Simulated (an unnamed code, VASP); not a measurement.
**Cross-check of LiBH4 between VASP and the unnamed code**

Aim: how closely do two programs agree when they are given the same cell, functional and k mesh? The structure shown is the end of the unnamed-code relaxation below.

Calculated with the unnamed code; plane waves, with VASP 6.6.1 beside it; single point at PBEsol with D3(BJ) and single point at r2SCAN.

## (1) Starting point

Symmetry: Pnma, No. 62, orthorhombic system. Conventional cell: a = 8.517 Å, b = 4.232 Å, c = 5.008 Å, α = 90.00°, β = 90.00°, γ = 90.00°. Nearest to Li lie 8 H at 1.89 to 2.16 Å and 4 B at 2.36 to 2.47 Å. Nearest to B lie 4 H at 1.22 to 1.23 Å and 4 Li at 2.36 to 2.47 Å. Nearest to H lie 1 B at 1.23 Å and 2 Li at 1.96 to 1.98 Å and 3 H at 1.98 to 2.01 Å. Nearest to H lie 1 B at 1.22 Å and 1 Li at 1.89 Å. Nearest to H lie 1 B at 1.23 Å and 3 H at 2.00 to 2.05 Å and 1 Li at 2.05 Å. Farther neighbours are not listed.

## (2) the unnamed code: relaxation, PBEsol with D3(BJ)

The unnamed code runs on its default PAW (the set named soft_2) files.

This run makes the geometry at which the two programs are then compared.

File input.yaml:

```yaml
crystal:
  lattice:
    - [8.49144614, 0.0, 0.0]
    - [0.0, 4.31741765, 0.0]
    - [0.0, 0.0, 5.7109658]
  atoms:
    - { symbol: Li, position: [0.85447542, 0.75, 0.91973945] }
    - { symbol: Li, position: [0.35447542, 0.75, 0.58026055] }
    - { symbol: Li, position: [0.14552458, 0.25, 0.08026055] }
    - { symbol: Li, position: [0.64552458, 0.25, 0.41973945] }
    - { symbol: B, position: [0.36306075, 0.25, 0.34745546] }
    - { symbol: B, position: [0.86306075, 0.25, 0.15254454] }
    - { symbol: B, position: [0.63693925, 0.75, 0.65254454] }
    - { symbol: B, position: [0.13693925, 0.75, 0.84745546] }
    - { symbol: H, position: [0.28131952, 0.47926711, 0.31852877] }
    - { symbol: H, position: [0.78131952, 0.02073289, 0.18147123] }
    - { symbol: H, position: [0.71868048, 0.97926711, 0.68147123] }
    - { symbol: H, position: [0.21868048, 0.52073289, 0.81852877] }
    - { symbol: H, position: [0.71868048, 0.52073289, 0.68147123] }
    - { symbol: H, position: [0.21868048, 0.97926711, 0.81852877] }
    - { symbol: H, position: [0.28131952, 0.02073289, 0.31852877] }
    - { symbol: H, position: [0.78131952, 0.47926711, 0.18147123] }
    - { symbol: H, position: [0.46875141, 0.25, 0.20368014] }
    - { symbol: H, position: [0.96875141, 0.25, 0.29631986] }
    - { symbol: H, position: [0.53124859, 0.75, 0.79631986] }
    - { symbol: H, position: [0.03124859, 0.75, 0.70368014] }
    - { symbol: H, position: [0.41201808, 0.25, 0.54853044] }
    - { symbol: H, position: [0.91201808, 0.25, 0.95146956] }
    - { symbol: H, position: [0.58798192, 0.75, 0.45146956] }
    - { symbol: H, position: [0.08798192, 0.75, 0.04853044] }
kpoints:
  mp_grid: { grid: [2, 4, 3] }
scf:
  occupations: { method: fixed }
hamiltonian:
  xc: pbesol
  dispersion: d3bj
relax:
  f_tol: 0.01
  max_steps: 90
  cell: {}
output:
  forces: true
```

The run is started by

```
$ dft run input.yaml --threads 8 --pin off --max-ram 16384MiB --backend cpu --events-out ev --progress --plain --runs-dir out
```

Numbers of over 12 decimals in the logs are rounded to 6 here.

Output:

```text
Engine: dft, aarch64-unknown-linux-gnu
Pseudopotentials: kind: paw
Pseudopotential: Li, paw, valence charge 3, recommended cutoff 420 eV (normal), Li.paw
Pseudopotential: B, paw, valence charge 3, recommended cutoff 420 eV (normal), B.paw
Pseudopotential: H, paw, valence charge 1, recommended cutoff 420 eV (normal), H.paw
Functional definition: PBEsol
  exchange = pbesol_x
  correlation = pbesol_c
Crystal: 24 atoms, lattice volume = 209.370 Å³
Basis set: ecut = 420 eV, 4097 PW (Γ), exchange–correlation on 120×60×80 points (8 copies of the dense FFT grid, shifted against one another)
Bands: 44, of which v1, the nominal top of the filled ones, is band 20 counted from 1 (19 counted from 0)
Symmetry: 8 space group operations
Space group: Pnma (ITA 62), of the structure as read, at distance tolerance 5.9e-5 Å
k-points: 12 of 24
Non-local potential: Li, projectors of the file, l = 0: 3, l = 1: 2, l = 2: 1
Non-local potential: B, projectors of the file, l = 0: 2, l = 1: 2, l = 2: 1
Non-local potential: H, projectors of the file, l = 0: 2, l = 1: 1
PAW form: soft (Blöchl's): semilocal exchange-correlation on the pseudo side does not see the compensation charge
PAW frozen core: B, regenerated for the run's functional, and the local potential with it (the file was generated under x = pbe(κ = 0.804, μ = 0.219515), c = pbe(β = 0.066725))
PAW one-centre angular grid: Li, 110 points (default); XC on 64 Gauss nodes
PAW one-centre angular grid: B, 110 points (default); XC on 64 Gauss nodes
PAW one-centre angular grid: H, 110 points (default); XC on 64 Gauss nodes
Initial density: superposition of atomic densities (neutral atoms: chi_scale 0, normalization atom), corrected by the library's trained network
Initial wavefunctions: pseudopotential atomic-orbital guess
Functional: x = pbesol(κ = 0.804, μ = 0.123457), c = pbesol(β = 0.046)
SCF iter   1: F=—  HF=-1681.878256 eV  |F-HF|=—  |Δ(HF+E_count)|=         —  Δρ=6.64e-3  dr2=6.26e-2  ethr=1.77e-3  ⟨swp⟩=5.0  Hψ=1971  notcnv=0  defer=243
preconditioner: auto → Resta (q_TF=auto, 2.071 Å⁻¹)  ε∞=2.3  [insulator: Δε(μ)=6.066 eV  Ē_g=12.754 eV  n_scr=32 (ndim 8)  ℏωp=14.5 eV  f_vac=0.080  ε∞_Penn≈2.3]
SCF iter   2: F=—  HF=-1681.865614 eV  |F-HF|=—  |Δ(HF+E_count)|=   1.26e-2  Δρ=3.12e-3  dr2=1.57e-2  ethr=1.56e-4  ⟨swp⟩=2.0  Hψ=647  notcnv=0  defer=259
SCF iter   3: F=—  HF=-1681.864401 eV  |F-HF|=—  |Δ(HF+E_count)|=   1.21e-3  Δρ=3.00e-4  dr2=1.67e-4  ethr=3.93e-5  ⟨swp⟩=2.9  Hψ=520  notcnv=0  defer=67
automatic band count: iteration 3 solves 28 bands in place of 44: the levels show a gap, and the empty bands left out lie too high to hold charge; the band table lists the bands solved (type scf.n_extra_bands for more)
SCF iter   4: F=—  HF=-1681.864763 eV  |F-HF|=—  |Δ(HF+E_count)|=   3.62e-4  Δρ=1.07e-4  dr2=4.85e-5  ethr=4.17e-7  ⟨swp⟩=2.0  Hψ=529  notcnv=0  defer=67
SCF iter   5: F=—  HF=-1681.864783 eV  |F-HF|=—  |Δ(HF+E_count)|=   2.04e-5  Δρ=2.67e-5  dr2=1.99e-6  ethr=1.21e-7  ⟨swp⟩=2.0  Hψ=503  notcnv=0  defer=46
SCF iter   6: F=—  HF=-1681.864785 eV  |F-HF|=—  |Δ(HF+E_count)|=   2.50e-6  Δρ=5.64e-6  dr2=1.20e-7  ethr=4.98e-9  ⟨swp⟩=2.0  Hψ=501  notcnv=0  defer=55
SCF iter   7: F=-1681.864786 eV  HF=-1681.864786 eV  |F-HF|=1.68e-9  |Δ(HF+E_count)|=   1.42e-7  Δρ=6.68e-7  dr2=1.55e-9  ethr=2.50e-10  ⟨swp⟩=4.0  Hψ=1049  notcnv=0
SCF 1 converged in 7 iterations: F = -1681.864786 eV  dr2 = 1.55e-9
  greatest PAW one-centre occupation: 1.000 electrons in one spin orbital (limit 2), on the Li atom at site 3 (counted from 0), in its partial waves of l = 0
relax step   1: F+E_penalty+E_count = -1681.86478555 eV  Δ(F+E_penalty+E_count) = +0.000e0 eV  max|allowed force component| = 2.239e-1 eV/Å  Δτ_max = 0.0000 Å  P = -0.343 GPa  Ω = 209.370 Å³  (7 SCF iters, dr2 threshold 1.00e-7 eV, accepted)
[...]
relax step  17: F+E_penalty+E_count = -1682.03349511 eV  Δ(F+E_penalty+E_count) = -1.556e-3 eV  max|allowed force component| = 7.105e-3 eV/Å  Δτ_max = 0.0160 Å  P = -0.053 GPa  Ω = 180.906 Å³  energy of the carried Pulay correction = +9.709e-4 eV  (6 SCF iters, dr2 threshold 4.80e-8 eV, accepted)
[...]
relax step  18: F+E_penalty+E_count = -1682.03406607 eV  Δ(F+E_penalty+E_count) = -5.710e-4 eV  max|allowed force component| = 4.747e-3 eV/Å  Δτ_max = 0.0049 Å  P = -0.015 GPa  Ω = 180.533 Å³  energy of the carried Pulay correction = +1.442e-3 eV  (5 SCF iters, dr2 threshold 2.11e-8 eV, accepted)
[...]
relax step  19: F+E_penalty+E_count = -1682.03292463 eV  Δ(F+E_penalty+E_count) = +1.141e-3 eV  max|allowed force component| = 4.972e-3 eV/Å  Δτ_max = 0.0000 Å  P = -0.018 GPa  Ω = 180.533 Å³  stress off target by 4.71e-2 GPa  SCF on the basis re-selected at this cell (its energy is not comparable with the rows above)  (4 SCF iters)
basis re-selected at this cell: Δ(F+E_penalty+E_count) = +1.141e-3 eV, ΔP = -0.004 GPa vs the last step (what re-selecting the basis moved, of the pressure what is left beyond the Pulay correction that the steps carried, after the strain that the cell walked since its last selection, with what the two solves' SCF thresholds leave and, on support functions, any second-order correction that the steps lacked; it is no m [...]
SCF converged after 4 iterations
Free energy (F): -1682.032925 eV
Harris-Foulkes:  -1682.032925 eV  (|F-HF|=6.34e-10)
Internal energy: -1682.032925 eV  (E = F + TS)
E sigma→0 (E₀):  -1682.032925 eV
Fermi energy:    -1.731171 eV
--- Per-component energies (eV) ---
  E_band       = -488.638693
  E_kinetic    = 508.796661
  E_local      = -1089.223053  (includes V_loc(G=0)·N_el)
  E_nonlocal   = -61.325233
  E_hartree    = 308.213000
  E_xc         = -314.246647
  E_vxc        = -394.525642  (∫ρ·V_xc dr)
  E_paw        = -389.139819  (= ΣΔE_a)
  E_vpaw       = -68.766837  (= ΣTr[D̂ρ^β])
  E_aug_tail   = -0.020502  (compensation charges beyond the density's cutoff)
  E_ewald      = -643.630162
  E_disp       = -1.516012  (pairwise vdW)
  E_core_change = 0.058844  (= ΣΔE_core)
  E_smearing   = -0.000000  (= −TS)
  E_closure    = -0.000000  (closes the sum)
  Σ components = -1682.032925   (vs F -1682.032925, Δ=0.00e0)
--- Forces (eV/Å), atoms counted from 1 ---
  atom   1  Li     0.00139824    -0.00000000     0.00048068
  atom   2  Li     0.00139824     0.00000000    -0.00048068
  atom   3  Li    -0.00139824     0.00000000    -0.00048068
  atom   4  Li    -0.00139824    -0.00000000     0.00048068
  atom   5  B      0.00301482     0.00000000     0.00411539
  atom   6  B      0.00301482    -0.00000000    -0.00411539
  atom   7  B     -0.00301482    -0.00000000    -0.00411539
  atom   8  B     -0.00301482     0.00000000     0.00411539
  atom   9  H      0.00059368    -0.00091280    -0.00009436
  atom  10  H      0.00059368     0.00091280     0.00009436
  atom  11  H     -0.00059368    -0.00091280     0.00009436
  atom  12  H     -0.00059368     0.00091280    -0.00009436
  atom  13  H     -0.00059368     0.00091280     0.00009436
  atom  14  H     -0.00059368    -0.00091280    -0.00009436
  atom  15  H      0.00059368     0.00091280    -0.00009436
  atom  16  H      0.00059368    -0.00091280     0.00009436
  atom  17  H     -0.00242425     0.00000000     0.00299653
  atom  18  H     -0.00242425    -0.00000000    -0.00299653
  atom  19  H      0.00242425    -0.00000000    -0.00299653
  atom  20  H      0.00242425     0.00000000     0.00299653
  atom  21  H      0.00009827    -0.00000000    -0.00497196
  atom  22  H      0.00009827     0.00000000     0.00497196
  atom  23  H     -0.00009827     0.00000000     0.00497196
  atom  24  H     -0.00009827    -0.00000000    -0.00497196
  max |Σ_I F_I| component: 1.33e-18 eV/Å
--- Stress (GPa, compression-positive) ---
       -0.001154      -0.000000       0.000000
       -0.000000      -0.006025      -0.000000
        0.000000      -0.000000      -0.047068
  P = ⅓ Tr σ = -0.0181 GPa (-0.181 kbar)
--- Relaxed structure (17 steps of the walk, 17 accepted, 2 SCFs on fresh bases) ---
  F+E_penalty+E_count = -1682.03292463 eV   max|allowed force component| = 4.972e-3 eV/Å   (the final SCF, on the basis selected at the relaxed cell)
  cell:  # Å, volume = 180.5332 Å³
    - [8.517483, 0.0, 0.0]
    - [0.0, 4.232411, 0.0]
    - [0.0, 0.0, 5.007928]
  atoms:
    - { symbol: Li, position: [0.855179, 0.750000, 0.960725] }
    - { symbol: Li, position: [0.355179, 0.750000, 0.539275] }
    - { symbol: Li, position: [0.144821, 0.250000, 0.039275] }
    - { symbol: Li, position: [0.644821, 0.250000, 0.460725] }
    - { symbol: B, position: [0.387115, 0.250000, 0.289042] }
    - { symbol: B, position: [0.887115, 0.250000, 0.210958] }
    - { symbol: B, position: [0.612885, 0.750000, 0.710958] }
    - { symbol: B, position: [0.112885, 0.750000, 0.789042] }
    - { symbol: H, position: [0.312506, 0.487155, 0.226505] }
    - { symbol: H, position: [0.812506, 0.012845, 0.273495] }
    - { symbol: H, position: [0.687494, 0.987155, 0.773495] }
    - { symbol: H, position: [0.187494, 0.512845, 0.726505] }
    - { symbol: H, position: [0.687494, 0.512845, 0.773495] }
    - { symbol: H, position: [0.187494, 0.987155, 0.726505] }
    - { symbol: H, position: [0.312506, 0.012845, 0.226505] }
    - { symbol: H, position: [0.812506, 0.487155, 0.273495] }
    - { symbol: H, position: [0.509467, 0.250000, 0.161748] }
    - { symbol: H, position: [1.009467, 0.250000, 0.338252] }
    - { symbol: H, position: [0.490533, 0.750000, 0.838252] }
    - { symbol: H, position: [-0.00946673, 0.750000, 0.661748] }
    - { symbol: H, position: [0.407454, 0.250000, 0.533012] }
    - { symbol: H, position: [0.907454, 0.250000, 0.966988] }
    - { symbol: H, position: [0.592546, 0.750000, 0.466988] }
    - { symbol: H, position: [0.092546, 0.750000, 0.033012] }
```

Elapsed: 23 s, on 8 threads of Arm Neoverse N1, shared host; peak memory 0.77 GiB.

Reading the cycles: dr2 is the Hartree energy of the density residual (eV), the measure of convergence; HF is the Harris–Foulkes estimate of the energy, which meets the free energy F at convergence.

[end of part 1 of 3]

[Lines on the potential files, build, host, timing and source positions are cut from VASP's logs without a mark.]

[Logs are printed without paths, hosts, clocks, repeated set-up lines and the standing remarks that a program may print on its own settings, such as how far it seeks lower states.]

[Hosts, paths, dates, database ids (printed as entryN), source tags and the programs' standing remarks are cut or masked in the printed files.]
